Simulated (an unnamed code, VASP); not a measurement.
# Si2Ni in two plane-wave programs

Aim: how closely do two programs agree when they are given the same cell, functional and k mesh? The cell is taken from a series of runs on this material, whose earlier steps may have relaxed, scaled, displaced or heated it; both programs get it as it stands.

Method: plane waves, with VASP 6.6.1 beside it; PBEsol, in the unnamed code.

### 1. Starting point

Symmetry: I4/mmm, No. 139, tetragonal system. Conventional cell: a = 3.735 Å, b = 3.735 Å, c = 5.544 Å, α = 90.00°, β = 90.00°, γ = 90.00°. Nearest to Si lie 4 Ni at 2.33 Å. Nearest to Ni lie 8 Si at 2.33 Å. Farther neighbours are not listed.

As a file:

```
Si Ni
1.0
     0.00000    2.64090    2.77223
     2.64090    0.00000    2.77223
     2.64090    2.64090    0.00000
Si Ni
2 1
Cartesian
  1.3204 1.3204 1.3861
  3.9613 3.9613 4.1583
  0.0000 0.0000 0.0000
```

### 2. VASP: zone-centre phonons, PBEsol

Second derivatives magnify differences that forces hide, and they need a tight electronic threshold.

Lines of VASP's logs that name or quote its potential files are left out.

File INCAR:

```
SYSTEM = Si2Ni
PREC = Accurate
ENCUT = 600
EDIFF = 1E-08
NELM = 120
ISMEAR = 1
SIGMA = 0.2
LREAL = .FALSE.
ALGO = Normal
GGA = PS
NBANDS = 15
LASPH = .TRUE.
LORBIT = 11
LWAVE = .FALSE.
LCHARG = .FALSE.
ISIF = 2
IBRION = 8
GGA_COMPAT = .FALSE.
KPAR = 2
```

File POSCAR:

```
Si2Ni
1.0
    0.0000000000      2.6408978237      2.7722317412
    2.6408978237      0.0000000000      2.7722317412
    2.6408978237      2.6408978237      0.0000000000
Si Ni
2 1
Direct
    0.2500000000      0.2500000000      0.2500000000
    0.7500000000      0.7500000000      0.7500000000
    0.0000000000      0.0000000000      0.0000000000
```

File KPOINTS:

```
Automatic mesh
0
Gamma
16 16 16
0 0 0
```

Potentials, in the order of the species: Si and Ni (PBE family, release 64).

Run with:

```
$ mpirun -np 2 vasp_std
```

Numbers of over 12 decimals in the logs are rounded to 6 here.

The log of the run:

```text
[banner, memory and clock lines left out]
running    2 mpi-ranks, on    1 nodes
 distrk:  each k-point on    1 cores,    2 groups
 distr:  one band on    1 cores,    1 groups

 POSCAR found type information on POSCAR SiNi
 POSCAR found :  2 types and       3 ions
|                                                                             |
|               ----> ADVICE to this user running VASP <----                  |
|                                                                             |
|     You enforced a specific xc type in the INCAR file but a different       |
|     [... a line on the potential file left out ...]
|     I HOPE YOU KNOW WHAT YOU ARE DOING!                                     |
|                                                                             |

 LDA part: xc-table for (Slater+PW92), standard interpolation
 POSCAR, INCAR and KPOINTS ok, starting setup
 FFT: planning ... GRIDC
 FFT: planning ... GRID_SOFT
 FFT: planning ... GRID
 WAVECAR not read
 entering main loop
       N       E                     dE             d eps       ncg     rms          rms(c)
DAV:   1     0.726549977827E+02    0.72655E+02   -0.86794E+03 10470   0.138E+03
DAV:   2    -0.170554174833E+02   -0.89710E+02   -0.82639E+02 11233   0.244E+02
DAV:   3    -0.211938883231E+02   -0.41385E+01   -0.40433E+01 13631   0.566E+01
DAV:   4    -0.212649392530E+02   -0.71051E-01   -0.70974E-01 12609   0.691E+00
DAV:   5    -0.212667189150E+02   -0.17797E-02   -0.17795E-02 13840   0.117E+00    0.174E+01
DAV:   6    -0.261467194064E+02   -0.48800E+01   -0.47798E+01 11408   0.167E+02    0.256E+01
DAV:   7    -0.191121925884E+02    0.70345E+01   -0.14355E+01 13152   0.104E+02    0.403E+00
DAV:   8    -0.190196202305E+02    0.92572E-01   -0.19911E+00 15307   0.226E+01    0.272E+00
DAV:   9    -0.189694129186E+02    0.50207E-01   -0.27566E-01 13071   0.986E+00    0.666E-01
DAV:  10    -0.189670699734E+02    0.23429E-02   -0.99241E-03 15118   0.200E+00    0.302E-01
DAV:  11    -0.189668915652E+02    0.17841E-03   -0.10054E-03 16386   0.356E-01    0.550E-02
DAV:  12    -0.189669101291E+02   -0.18564E-04   -0.45222E-05 13157   0.922E-02    0.248E-02
DAV:  13    -0.189669048861E+02    0.52430E-05   -0.15635E-05 14011   0.101E-01    0.573E-03
DAV:  14    -0.189669048874E+02   -0.13404E-08   -0.13646E-06 11947   0.877E-03    0.315E-03
DAV:  15    -0.189669048819E+02    0.55650E-08   -0.25770E-07 14156   0.123E-02    0.425E-04
DAV:  16    -0.189669049274E+02   -0.45561E-07   -0.32209E-08 10963   0.121E-03    0.236E-04
DAV:  17    -0.189669049298E+02   -0.23890E-08   -0.21192E-10  6943   0.215E-04
   1 F= -.18966905E+02 E0= -.18967040E+02  d E =0.403775E-03
 Linear response reoptimize wavefunctions to high precision
DAV:   1    -0.189669049347E+02   -0.48262E-08   -0.14845E-10  7503   0.269E-04
DAV:   2    -0.189669049346E+02    0.11369E-11   -0.89243E-11  6110   0.928E-05
 Linear response DOF=           4
 Linear response progress:
  Degree of freedom:   1/  4
       N       E                     dE             d eps       ncg     rms          rms(c)
RMM:   1    -0.201721326018E-01   -0.20172E-01    0.33536E-02 83441   0.122E+00
RMM:   2    -0.177238322482E-01    0.24483E-02   -0.12313E-03 48806   0.533E-01    0.965E-02
RMM:   3    -0.178825003578E-01   -0.15867E-03   -0.43484E-04 55460   0.150E-01    0.522E-02
RMM:   4    -0.180383465954E-01   -0.15585E-03   -0.62169E-05 52791   0.576E-02    0.838E-03
RMM:   5    -0.180277501668E-01    0.10596E-04   -0.41330E-06 57564   0.152E-02    0.480E-03
RMM:   6    -0.180169102194E-01    0.10840E-04   -0.61070E-07 58308   0.519E-03    0.840E-04
RMM:   7    -0.180194754378E-01   -0.25652E-05   -0.64854E-08 53382   0.234E-03    0.761E-04
RMM:   8    -0.180209745399E-01   -0.14991E-05    0.14006E-08 53416   0.124E-03    0.359E-04
RMM:   9    -0.180198547198E-01    0.11198E-05   -0.57542E-09 58107   0.407E-04    0.548E-05
RMM:  10    -0.180197766511E-01    0.78069E-07   -0.14531E-09 60363   0.113E-04    0.160E-05
RMM:  11    -0.180197325534E-01    0.44098E-07   -0.18774E-09 60026   0.376E-05    0.691E-06
RMM:  12    -0.180197356741E-01   -0.31207E-08   -0.22224E-09 60461   0.151E-05    0.198E-06
 first order change of Fermi-energy  -0.18380E-04
 force on displaced ion       1 direction 1 :  -9.187  -0.000  -0.000
 Linear response progress:
  Degree of freedom:   2/  4
       N       E                     dE             d eps       ncg     rms          rms(c)
RMM:   1    -0.201973950529E-01   -0.20197E-01    0.25811E-02 45617   0.123E+00
RMM:   2    -0.175475194673E-01    0.26499E-02   -0.10963E-03 27996   0.535E-01    0.889E-02
RMM:   3    -0.177167511192E-01   -0.16923E-03   -0.44218E-04 31324   0.151E-01    0.494E-02
RMM:   4    -0.178592353937E-01   -0.14248E-03   -0.57980E-05 29318   0.580E-02    0.765E-03
RMM:   5    -0.178487985403E-01    0.10437E-04   -0.38959E-06 32350   0.156E-02    0.480E-03
RMM:   6    -0.178333707460E-01    0.15428E-04   -0.98448E-07 29815   0.833E-03    0.272E-03
RMM:   7    -0.178336724717E-01   -0.30173E-06   -0.11360E-08 27915   0.537E-03    0.515E-04
RMM:   8    -0.178370985607E-01   -0.34261E-05   -0.30018E-08 32442   0.143E-03    0.374E-04
RMM:   9    -0.178363593661E-01    0.73919E-06   -0.90871E-09 32878   0.472E-04    0.701E-05
RMM:  10    -0.178361692840E-01    0.19008E-06    0.47595E-09 33839   0.188E-04    0.285E-05
RMM:  11    -0.178361468000E-01    0.22484E-07   -0.36713E-10 32479   0.643E-05    0.789E-06
RMM:  12    -0.178361589821E-01   -0.12182E-07   -0.31726E-10 34175   0.212E-05    0.309E-06
RMM:  13    -0.178361535978E-01    0.53843E-08   -0.29563E-10 33322   0.917E-06    0.693E-07
 first order change of Fermi-energy  -0.10027E-03
 force on displaced ion       1 direction 3 :   0.000   0.000  -7.702
 Linear response progress:
  Degree of freedom:   3/  4
       N       E                     dE             d eps       ncg     rms          rms(c)
RMM:   1    -0.191724677760E+00   -0.19172E+00   -0.10900E-01 29205   0.254E+00
RMM:   2    -0.187975639587E+00    0.37490E-02   -0.23928E-03 26467   0.615E-01    0.206E-01
RMM:   3    -0.187798430014E+00    0.17721E-03   -0.32559E-04 29452   0.138E-01    0.121E-01
RMM:   4    -0.188427525829E+00   -0.62910E-03   -0.38046E-04 31013   0.137E-01    0.758E-03
RMM:   5    -0.188383363172E+00    0.44163E-04   -0.64149E-06 32113   0.252E-02    0.438E-03
RMM:   6    -0.188367146575E+00    0.16217E-04   -0.57769E-07 32320   0.587E-03    0.121E-03
RMM:   7    -0.188360868626E+00    0.62779E-05   -0.63109E-08 29393   0.254E-03    0.702E-04
RMM:   8    -0.188356079402E+00    0.47892E-05   -0.71439E-09 30503   0.117E-03    0.219E-04
RMM:   9    -0.188353981118E+00    0.20983E-05   -0.25783E-09 33151   0.347E-04    0.296E-05
RMM:  10    -0.188353702484E+00    0.27863E-06   -0.11059E-09 33820   0.816E-05    0.140E-05
RMM:  11    -0.188353675648E+00    0.26837E-07   -0.11123E-09 33901   0.311E-05    0.379E-06
RMM:  12    -0.188353642370E+00    0.33278E-07   -0.12344E-09 34250   0.142E-05    0.123E-06
RMM:  13    -0.188353651959E+00   -0.95887E-08   -0.65942E-10 32835   0.971E-06    0.332E-07
 first order change of Fermi-energy   0.11923E-04
 force on displaced ion       3 direction 1 : -10.508   0.000   0.000
 Linear response progress:
  Degree of freedom:   4/  4
       N       E                     dE             d eps       ncg     rms          rms(c)
RMM:   1    -0.192779527154E+00   -0.19278E+00   -0.11293E-01 16434   0.256E+00
RMM:   2    -0.188297071586E+00    0.44825E-02   -0.25337E-03 14880   0.630E-01    0.207E-01
RMM:   3    -0.188104331870E+00    0.19274E-03   -0.33973E-04 16555   0.140E-01    0.122E-01
RMM:   4    -0.188693521459E+00   -0.58919E-03   -0.38448E-04 17476   0.137E-01    0.789E-03
RMM:   5    -0.188653334165E+00    0.40187E-04   -0.68700E-06 17854   0.259E-02    0.486E-03
RMM:   6    -0.188648116931E+00    0.52172E-05   -0.66773E-07 16037   0.944E-03    0.377E-03
RMM:   7    -0.188638400217E+00    0.97167E-05   -0.30848E-07 17280   0.599E-03    0.694E-04
RMM:   8    -0.188632003756E+00    0.63965E-05   -0.27960E-08 18528   0.131E-03    0.272E-04
RMM:   9    -0.188629542282E+00    0.24615E-05   -0.18452E-09 17755   0.365E-04    0.428E-05
RMM:  10    -0.188629270168E+00    0.27211E-06   -0.52082E-10 18871   0.110E-04    0.188E-05
RMM:  11    -0.188629168579E+00    0.10159E-06   -0.97774E-10 19117   0.394E-05    0.657E-06
RMM:  12    -0.188629092188E+00    0.76391E-07   -0.26968E-10 18916   0.174E-05    0.130E-06
RMM:  13    -0.188629107463E+00   -0.15275E-07   -0.62164E-10 18683   0.958E-06    0.440E-07
RMM:  14    -0.188629108956E+00   -0.14934E-08   -0.20723E-10 13429   0.721E-06    0.158E-07
 first order change of Fermi-energy  -0.39001E-03
 force on displaced ion       3 direction 3 :   0.000   0.000 -11.021
 Linear response finished
```

From OUTCAR (step 2):

```text
ion  position               nearest neighbor table
   1  0.250  0.250  0.250-   3 2.33   3 2.33   3 2.33   3 2.33   2 2.64   2 2.64   2 2.64   2 2.64
                             2 2.77   2 2.77
   2  0.750  0.750  0.750-   3 2.33   3 2.33   3 2.33   3 2.33   1 2.64   1 2.64   1 2.64   1 2.64
                             1 2.77   1 2.77
   3  0.000  0.000  0.000-   2 2.33   2 2.33   1 2.33   1 2.33   2 2.33   1 2.33   2 2.33   1 2.33

  LATTYP: Found a body centered tetragonal cell.
 ALAT       =     3.7347935191
 C/A-ratio  =     1.4845435106

 Subroutine GETGRP returns: Found 16 space group operations
 (whereof 16 operations were pure point group operations)

The static configuration has the point symmetry D_4h.

 Found    349 irreducible k-points:

   k-points           NKPTS =    349   k-points in BZ     NKDIM =    349   number of bands    NBANDS=     15

   dimension x,y,z NGX =    32 NGY =   32 NGZ =   30
   dimension x,y,z NGXF=    64 NGYF=   64 NGZF=   60

   ENCUT  =  600.0 eV  44.10 Ry    6.64 a.u.   7.65  7.65  7.46*2*pi/ulx,y,z

   NELECT =      18.0000    total number of electrons

 k-points in reciprocal lattice and weights: Automatic mesh
   0.00000000  0.00000000  0.00000000       0.000
   0.06250000  0.00000000  0.00000000       0.002
   0.12500000  0.00000000  0.00000000       0.002
   0.18750000  0.00000000  0.00000000       0.002
   0.25000000  0.00000000  0.00000000       0.002
   0.31250000  0.00000000  0.00000000       0.002
   0.37500000  0.00000000  0.00000000       0.002
   0.43750000  0.00000000  0.00000000       0.002
   0.50000000  0.00000000  0.00000000       0.001
[...]
-0.31250000  0.18750000  0.50000000       0.001
  -0.25000000  0.25000000  0.50000000       0.000

 average (electrostatic) potential at core
       1 -79.3413       2 -79.3413       3 -81.9049

  Total        0.7548521      0.7548521      0.0411063      0.0000000     -0.0000000      0.0000000
  in kB       31.2758929     31.2758929      1.7031632      0.0000000     -0.0000000      0.0000000
  external PRESSURE =      21.4183163 kB  Pullay stress =       0.0000000 kB

  energy-cutoff  :      600.00
  volume of cell :       38.67
      direct lattice vectors                 reciprocal lattice vectors
     0.000000000  2.640897824  2.772231741    -0.189329551  0.189329551  0.180360102
     2.640897824  0.000000000  2.772231741     0.189329551 -0.189329551  0.180360102
     2.640897824  2.640897824  0.000000000     0.189329551  0.189329551 -0.180360102

 POSITION                                       TOTAL-FORCE (eV/Angst)
 -----------------------------------------------------------------------------------
      1.32045      1.32045      1.38612        -0.000000     -0.000000     -0.000000
      3.96135      3.96135      4.15835         0.000000      0.000000      0.000000
      0.00000      0.00000      0.00000         0.000000     -0.000000      0.000000
 -----------------------------------------------------------------------------------
    total drift:                                0.000000     -0.000000      0.000000

 Eigenvectors and eigenvalues of the dynamical matrix
 ----------------------------------------------------

   1 f  =   10.683798 THz    67.128282 2PiTHz  356.373136 cm-1    44.184618 meV
             X         Y         Z           dx          dy          dz
      1.320449  1.320449  1.386116    -0.338119    0.621028   -0.000000
      3.961347  3.961347  4.158348     0.338119   -0.621028    0.000000
      0.000000  0.000000  0.000000    -0.000000   -0.000000    0.000000

   2 f  =   10.683798 THz    67.128282 2PiTHz  356.373136 cm-1    44.184618 meV
             X         Y         Z           dx          dy          dz
      1.320449  1.320449  1.386116    -0.621028   -0.338119    0.000000
      3.961347  3.961347  4.158348     0.621028    0.338119   -0.000000
      0.000000  0.000000  0.000000    -0.000000    0.000000    0.000000

   3 f  =    9.689020 THz    60.877906 2PiTHz  323.190906 cm-1    40.070547 meV
             X         Y         Z           dx          dy          dz
      1.320449  1.320449  1.386116    -0.000000    0.000000   -0.505523
      3.961347  3.961347  4.158348    -0.000000    0.000000   -0.505523
      0.000000  0.000000  0.000000    -0.000000    0.000000    0.699209

   4 f  =    9.460466 THz    59.441858 2PiTHz  315.567163 cm-1    39.125324 meV
             X         Y         Z           dx          dy          dz
      1.320449  1.320449  1.386116     0.120941   -0.490829    0.000000
      3.961347  3.961347  4.158348     0.120941   -0.490829   -0.000000
      0.000000  0.000000  0.000000    -0.167288    0.678921    0.000000

   5 f  =    9.460466 THz    59.441858 2PiTHz  315.567163 cm-1    39.125324 meV
             X         Y         Z           dx          dy          dz
      1.320449  1.320449  1.386116    -0.490829   -0.120941    0.000000
      3.961347  3.961347  4.158348    -0.490829   -0.120941   -0.000000
      0.000000  0.000000  0.000000     0.678921    0.167288    0.000000

   6 f  =    9.277557 THz    58.292607 2PiTHz  309.465978 cm-1    38.368874 meV
             X         Y         Z           dx          dy          dz
      1.320449  1.320449  1.386116    -0.000000   -0.000000   -0.707107
      3.961347  3.961347  4.158348     0.000000    0.000000    0.707107
      0.000000  0.000000  0.000000    -0.000000    0.000000    0.000000

   7 f/i=    0.001047 THz     0.006581 2PiTHz    0.034939 cm-1     0.004332 meV
             X         Y         Z           dx          dy          dz
      1.320449  1.320449  1.386116     0.000000    0.494429    0.000000
      3.961347  3.961347  4.158348     0.000000    0.494429    0.000000
      0.000000  0.000000  0.000000     0.000000    0.714899    0.000000

   8 f/i=    0.001047 THz     0.006581 2PiTHz    0.034939 cm-1     0.004332 meV
             X         Y         Z           dx          dy          dz
      1.320449  1.320449  1.386116     0.494429   -0.000000    0.000000
      3.961347  3.961347  4.158348     0.494429   -0.000000    0.000000
      0.000000  0.000000  0.000000     0.714899   -0.000000    0.000000

   9 f/i=    0.001331 THz     0.008366 2PiTHz    0.044413 cm-1     0.005507 meV
             X         Y         Z           dx          dy          dz
      1.320449  1.320449  1.386116    -0.000000   -0.000000    0.494415
      3.961347  3.961347  4.158348    -0.000000   -0.000000    0.494415
      0.000000  0.000000  0.000000    -0.000000   -0.000000    0.714918

 ELASTIC MODULI CONTR FROM IONIC RELAXATION (kBar)
 Direction    XX          YY          ZZ          XY          YZ          ZX
 --------------------------------------------------------------------------------
 XX          -0.0000     -0.0000      0.0000      0.0000     -0.0000     -0.0000
 YY          -0.0000     -0.0000      0.0000     -0.0000     -0.0000     -0.0000
 ZZ           0.0000      0.0000      0.0000      0.0000      0.0000      0.0000
 XY           0.0000     -0.0000      0.0000   -407.1959     -0.0000      0.0000
 YZ          -0.0000     -0.0000      0.0000     -0.0000   -399.3620     -0.0000
 ZX          -0.0000     -0.0000      0.0000      0.0000     -0.0000   -387.0893
 --------------------------------------------------------------------------------
```

This run has no spin polarisation, so a moment on Ni, if there is one, isn't seen. Energies printed during the response cycles are not total energies of the cell. The PAW data sets were made with PBE, which is usual practice but a small mismatch for other functionals.

(Part 1 of 2 ends here.)

[Lines on the potential files, build, host, timing and source positions are cut from VASP's logs without a mark.]

[Logs are printed without paths, hosts, clocks, repeated set-up lines and the standing remarks that a program may print on its own settings, such as how far it seeks lower states.]

[Hosts, paths, dates, database ids (printed as entryN), source tags and the programs' standing remarks are cut or masked in the printed files.]

[VASP runs that did not converge can be left out without a line of their own.]
